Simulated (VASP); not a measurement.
# VSe2 (P-3m1) in VASP: a series of runs

The runs below take VSe2 through single point, with PBEsol+U.

All numbers are computed with VASP 6.6.1; they aren't measurements. Logs are shortened: lines on timing, memory, paths and dates and some standing lists are left out, and cuts for length are marked.

## (1) The crystal as given

The structure is trigonal, space group P-3m1 (No. 164). The conventional cell has a = 3.355 Å, b = 3.355 Å, c = 6.134 Å, α = 90.00°, β = 90.00°, γ = 120.00°. Around V (site symmetry -3m) lie 6 Se at 2.47 Å. Se (site symmetry 3m) has 3 V at 2.47 Å as nearest neighbours.

## (2) Single point, PBEsol+U, collinear spin, ferromagnetic start

Input file INCAR:

```
ALGO     = Normal         # electronic algorithm
EDIFF    = 1E-7           # SCF threshold, eV
ENCUT    = 520            # plane-wave cutoff, eV
GGA      = PS             # functional
ISIF     = 2              # what is computed and relaxed
ISMEAR   = 0              # smearing method
ISPIN    = 2              # spin polarisation
LASPH    = True           # aspherical terms in the spheres
LCHARG   = False          # write CHGCAR
LDAU     = True           # DFT+U
LDAUJ    = 0 0          
LDAUL    = 2 -1           # shell
LDAUPRINT= 1            
LDAUTYPE = 2            
LDAUU    = 3 0            # U, eV
LMAXMIX  = 4              # l up to which the mixer works
LORBIT   = 11             # projections on sites
LREAL    = False          # projectors in reciprocal space
LWAVE    = False          # write WAVECAR
MAGMOM   = 2 2 0 0 0 0    # initial moments
NBANDS   = 38             # bands
NELM     = 100            # most SCF steps
PREC     = Accurate       # precision mode
SIGMA    = 0.05           # smearing width, eV
```

Input file KPOINTS:

```
k-points
0
Gamma
  8 8 2
```

Input file POSCAR:

```
VSe2
1.0
    3.3550015500      0.0000000000      0.0000000000
   -1.6775007700      2.9055165700      0.0000000000
    0.0000000000      0.0000000000     12.2679981000
V Se
2 4
Direct
    0.0000000000      0.0000000000      0.0000000000
    0.0000000000      0.0000000000      0.5000000000
    0.3333333333      0.6666666667      0.1250000000
    0.6666666667      0.3333333333      0.3750000000
    0.3333333333      0.6666666667      0.6250000000
    0.6666666667      0.3333333333      0.8750000000
```

Potentials or basis: VASP PAW PBE potentials, release 64 (V_sv, Se).

Started as:

```console
$ cat potpaw_PBE.64/V_sv/POTCAR potpaw_PBE.64/Se/POTCAR > POTCAR
$ mpirun -np 1 vasp_std > vasp.out
```

OUTCAR:

```text
EDIFF = 1E-7
   ENCUT = 520
   GGA = PS
   ISIF = 2
   ISMEAR = 0
   ISPIN = 2
   LASPH = True
   LORBIT = 11
   LREAL = False
   NELM = 100
   PREC = Accurate

 ion  position               nearest neighbor table
   1  0.000  0.000  0.000-   3 2.47   6 2.47   3 2.47   6 2.47   6 2.47   3 2.47
   2  0.000  0.000  0.500-   4 2.47   5 2.47   5 2.47   4 2.47   4 2.47   5 2.47
   3  0.333  0.667  0.125-   1 2.47   1 2.47   1 2.47
   4  0.667  0.333  0.375-   2 2.47   2 2.47   2 2.47
   5  0.333  0.667  0.625-   2 2.47   2 2.47   2 2.47
   6  0.667  0.333  0.875-   1 2.47   1 2.47   1 2.47

  LATTYP: Found a hexagonal cell.
 ALAT       =     3.3550015500
 C/A-ratio  =     3.6566296370

  Lattice vectors:

 A1 = (   3.3550015500,   0.0000000000,   0.0000000000)
 A2 = (  -1.6775007700,   2.9055165700,   0.0000000000)
 A3 = (   0.0000000000,   0.0000000000,  12.2679981000)

Analysis of symmetry for initial positions (statically):
=====================================================================
 Subroutine PRICEL returns following result:

  LATTYP: Found a hexagonal cell.
 ALAT       =     3.3550015500
 C/A-ratio  =     1.8283148185
[... 12 lines left out ...]
 Subroutine GETGRP returns: Found 12 space group operations
 (whereof 12 operations were pure point group operations)
 out of a pool of 24 trial point group operations.

The static configuration has the point symmetry D_3d.

Analysis of symmetry for dynamics (positions and initial velocities):
=====================================================================
 Subroutine PRICEL returns following result:

  LATTYP: Found a hexagonal cell.
 ALAT       =     3.3550015500
 C/A-ratio  =     1.8283148185
[... 12 lines left out ...]
 Subroutine GETGRP returns: Found 12 space group operations
 (whereof 12 operations were pure point group operations)
 out of a pool of 24 trial point group operations.

The dynamic configuration has the point symmetry D_3d.

Analysis of structural, dynamic, and magnetic symmetry:
=====================================================================
 Subroutine PRICEL returns following result:

  LATTYP: Found a hexagonal cell.
 ALAT       =     3.3550015500
 C/A-ratio  =     1.8283148185
[... 12 lines left out ...]
 Subroutine GETGRP returns: Found 12 space group operations
 (whereof 12 operations were pure point group operations)
 out of a pool of 24 trial point group operations.

The overall configuration has the point symmetry D_3d.
[... 203 lines left out ...]
  o =  0.7229  v =  0.0000 -0.0000 -1.0000 -0.0000  0.0000  0.0000  0.0000  0.0000  0.0000  0.0000      0.0000  0.0000  0.0000  0.0000  0.0000  0.0000  0.0000  0.0000  0.0000  0.0000

 number of electron      49.9999998 magnetization       2.1229613

 Free energy of the ion-electron system (eV)
  ---------------------------------------------------
  ext. energy  EPLUGINS =         0.00000000
  ---------------------------------------------------
  free energy    TOTEN  =       -33.17335397 eV

  energy without entropy =      -33.17181250  energy(sigma->0) =      -33.17258323

 E-fermi :   5.5327     XC(G=0): -10.5284

 val. band max:        5.4983912677   @ k =   0.3750   0.0000   0.5000
 cond. band min:       5.5444613636   @ k =   0.2500   0.0000   0.5000
 fundamental gap:      0.0460700959
 Fermi energy:         5.5326972023

 spin component 1

 k-point     1 :       0.0000    0.0000    0.0000
  band No.  band energies     occupation
      1     -60.0496      1.00000
      2     -60.0496      1.00000
      3     -34.0696      1.00000
      4     -34.0696      1.00000
      5     -34.0696      1.00000
      6     -34.0696      1.00000
[... 789 lines left out ...]
     36      11.3223      0.00000
     37      12.7208      0.00000
 Fermi energy:         5.5326972023

 spin component 2

 k-point     1 :       0.0000    0.0000    0.0000
  band No.  band energies     occupation
      1     -58.7724      1.00000
      2     -58.7724      1.00000
      3     -32.9745      1.00000
      4     -32.9745      1.00000
      5     -32.9744      1.00000
      6     -32.9744      1.00000
[... 789 lines left out ...]
     36      11.5676      0.00000
     37      12.9982      0.00000
 [bands above 37 left out]

------------------------ aborting loop because EDIFF is reached ----------------------------------------

  FORCE on cell =-STRESS in cart. coord.  units (eV):
  Direction    XX          YY          ZZ          XY          YZ          ZX
  --------------------------------------------------------------------------------------
  -------------------------------------------------------------------------------------
  Total        2.8825477      2.8825477      1.9064717      0.0000000      0.0000000      0.0000000
  in kB       38.6186697     38.6186696     25.5417802      0.0000001      0.0000000      0.0000000
  external PRESSURE =      34.2597065 kB  Pullay stress =       0.0000000 kB

 VOLUME and BASIS-vectors are now :
 -----------------------------------------------------------------------------
  energy-cutoff  :      520.00
  volume of cell :      119.59
      direct lattice vectors                 reciprocal lattice vectors
     3.355001550  0.000000000  0.000000000     0.298062455  0.172086438  0.000000000
    -1.677500770  2.905516570  0.000000000     0.000000000  0.344172878  0.000000000
     0.000000000  0.000000000 12.267998100     0.000000000  0.000000000  0.081512892

 POSITION                                       TOTAL-FORCE (eV/Angst)
 -----------------------------------------------------------------------------------
      0.00000      0.00000      0.00000         0.000000     -0.000000      0.000000
      0.00000      0.00000      6.13400         0.000000     -0.000000     -0.000000
      0.00000      1.93701      1.53350        -0.000000      0.000000      0.310272
      1.67750      0.96851      4.60050        -0.000000     -0.000000     -0.310272
      0.00000      1.93701      7.66750        -0.000000      0.000000      0.310272
      1.67750      0.96851     10.73450         0.000000     -0.000000     -0.310272
 -----------------------------------------------------------------------------------
    total drift:                               -0.000000     -0.000000      0.000000

  FREE ENERGIE OF THE ION-ELECTRON SYSTEM (eV)
  ---------------------------------------------------
  free  energy   TOTEN  =       -33.1733539674 eV

  energy  without entropy=      -33.1718124978  energy(sigma->0) =      -33.17258323

 total charge

# of ion       s       p       d       tot
------------------------------------------
    1        2.256   6.234   2.977  11.467
    2        2.256   6.234   2.977  11.467
    3        1.480   2.343   0.049   3.872
    4        1.480   2.343   0.049   3.872
    5        1.480   2.343   0.049   3.872
    6        1.480   2.343   0.049   3.872
--------------------------------------------------
tot         10.432  21.840   6.150  38.422

 magnetization (x)

# of ion       s       p       d       tot
------------------------------------------
    1        0.018   0.007   1.278   1.303
    2        0.018   0.007   1.278   1.303
    3       -0.004  -0.138   0.006  -0.135
    4       -0.004  -0.138   0.006  -0.135
    5       -0.004  -0.138   0.006  -0.135
    6       -0.004  -0.138   0.006  -0.135
--------------------------------------------------
tot          0.022  -0.539   2.582   2.066
```

OSZICAR:

```text
N       E                     dE             d eps       ncg     rms          rms(c)
DAV:   1     0.500747599703E+03    0.50075E+03   -0.24671E+04  3280   0.126E+03
DAV:   2    -0.178476595999E+01   -0.50253E+03   -0.47760E+03  3352   0.364E+02
DAV:   3    -0.382758954771E+02   -0.36491E+02   -0.35360E+02  3724   0.939E+01
[... 13 lines left out ...]
DAV:  17    -0.331733350810E+02   -0.33025E-04   -0.30426E-04  3338   0.864E-02    0.218E-02
DAV:  18    -0.331733506016E+02   -0.15521E-04   -0.62631E-05  3664   0.319E-02    0.161E-02
DAV:  19    -0.331733530163E+02   -0.24147E-05   -0.34104E-05  3446   0.194E-02    0.519E-03
DAV:  20    -0.331733538936E+02   -0.87726E-06   -0.11835E-06  3004   0.589E-03    0.266E-03
DAV:  21    -0.331733539674E+02   -0.73839E-07   -0.17849E-07  2312   0.305E-03
   1 F= -.33173354E+02 E0= -.33172583E+02  d E =-.154147E-02  mag=     2.1230
```

stdout:

```text
POSCAR found type information on POSCAR V Se
 POSCAR found :  2 types and       6 ions
 scaLAPACK will be used
 -----------------------------------------------------------------------------
|                                                                             |
|                                                                             |
|     You enforced a specific xc type in the INCAR file but a different       |
|     I HOPE YOU KNOW WHAT YOU ARE DOING!                                     |
|                                                                             |
 -----------------------------------------------------------------------------

 LDA part: xc-table for (Slater+PW92), standard interpolation
 POSCAR, INCAR and KPOINTS ok, starting setup
 FFT: planning ... GRIDC
 FFT: planning ... GRID_SOFT
 FFT: planning ... GRID
 WAVECAR not read
 entering main loop
```

It took 8.4 min on 1 thread of Intel Xeon Platinum 8375C at 2.90GHz (Ice Lake), shared host; peak memory 0.38 GiB.

Results:

- Free energy: -33.1734 eV
- Pressure: 3.4 GPa
- Largest force: 0.310 eV/Å
- Band gap on the k mesh: none (metal or under the smearing width)
- Net moment: 2.12 μB per cell
- Site moments: V +1.30; Se -0.14 μB
- Valence electrons inside the program's atomic spheres: V 11.47; Se 3.87

Forces on the atoms (eV/Å):
```
V    0.000  0.000  0.000
V    0.000  0.000  0.000
Se   0.000  0.000  0.310
Se   0.000  0.000 -0.310
Se   0.000  0.000  0.310
Se   0.000  0.000 -0.310
```

Stress tensor (GPa, compression positive):
```
3.86 0.00 0.00
0.00 3.86 0.00
0.00 0.00 2.55
```

Eigenvalues of the final occupation matrices:
```tsv
site	spin	trace	eigenvalues
site 1 d	1	2.14	0.29 0.29 0.42 0.42 0.72
site 1 d	2	0.86	0.06 0.10 0.10 0.30 0.30
site 2 d	1	2.14	0.29 0.29 0.42 0.42 0.72
site 2 d	2	0.86	0.06 0.10 0.10 0.30 0.30
```

Caveat: the PAW data sets were made with another functional, which shifts forces and pressure a little; this functional lacks dispersion, which binds the layers, so the pressure and a relaxed spacing across them are unreliable. The state reached can hang on the start; a lower one may exist.

(Continued in part 2 of 2.)
